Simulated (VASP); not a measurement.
A run of VASP 6.6.1 is set up as follows.

INCAR

```
SYSTEM = CaMg
ALGO     = Normal         ! electronic algorithm
EDIFF    = 1E-6           ! SCF threshold, eV
ENCUT    = 520            ! plane-wave cutoff, eV
GGA      = PS             ! functional
ISIF     = 2              ! what is computed and relaxed
ISMEAR   = 1              ! smearing method
LASPH    = .TRUE.         ! aspherical terms in the spheres
LCHARG   = .FALSE.        ! write CHGCAR
LREAL    = .FALSE.        ! projectors in reciprocal space
LWAVE    = .FALSE.        ! write WAVECAR
NBANDS   = 20             ! bands
NELM     = 100            ! most SCF steps
PREC     = Accurate       ! precision mode
SIGMA    = 0.1            ! smearing width, eV
```

KPOINTS

```
k-points
0
G
  4 6 4
  0 0 0
```

Contents of POSCAR:

```
CaMg
1.0
    5.6625780000      0.0000000000      0.0000000000
    0.0000000000      3.8897130000      0.0000000000
    0.0000000000      0.0000000000      5.6842030000
Ca Mg
2 2
Direct
    0.7500000000      0.5000000000      0.7454300000
    0.2500000000      0.5000000000      0.2545700000
    0.7500000000      0.0025708838      0.2422880000
    0.2500000000      0.0000000000      0.7577120000
```

Potentials or basis: VASP PAW PBE potentials, release 64 (Ca_sv, Mg).

Run with:

```bash
$ cat potpaw_PBE.64/Ca_sv/POTCAR potpaw_PBE.64/Mg/POTCAR > POTCAR
$ mpirun -np 1 vasp_std > vasp.out
```

(1) Predict the band gap on the k mesh.

(2) What does it give for the pressure?

(3) Estimate the largest force.

## Answers

(1) zero (band 12 reaches 2.39 eV, above the bottom of band 13 at 1.79 eV).

(2) -0.9 GPa.

(3) 0.028 eV/Å.

Caveat: the PAW data sets were made with another functional, which shifts forces and pressure a little.

Run time: the PBEsol single point behind this (4 atoms in its input) needed 49 s of wall time on one MPI rank of Intel Xeon Platinum 8559C (Emerald Rapids). The host was shared with other jobs, which can slow a run.
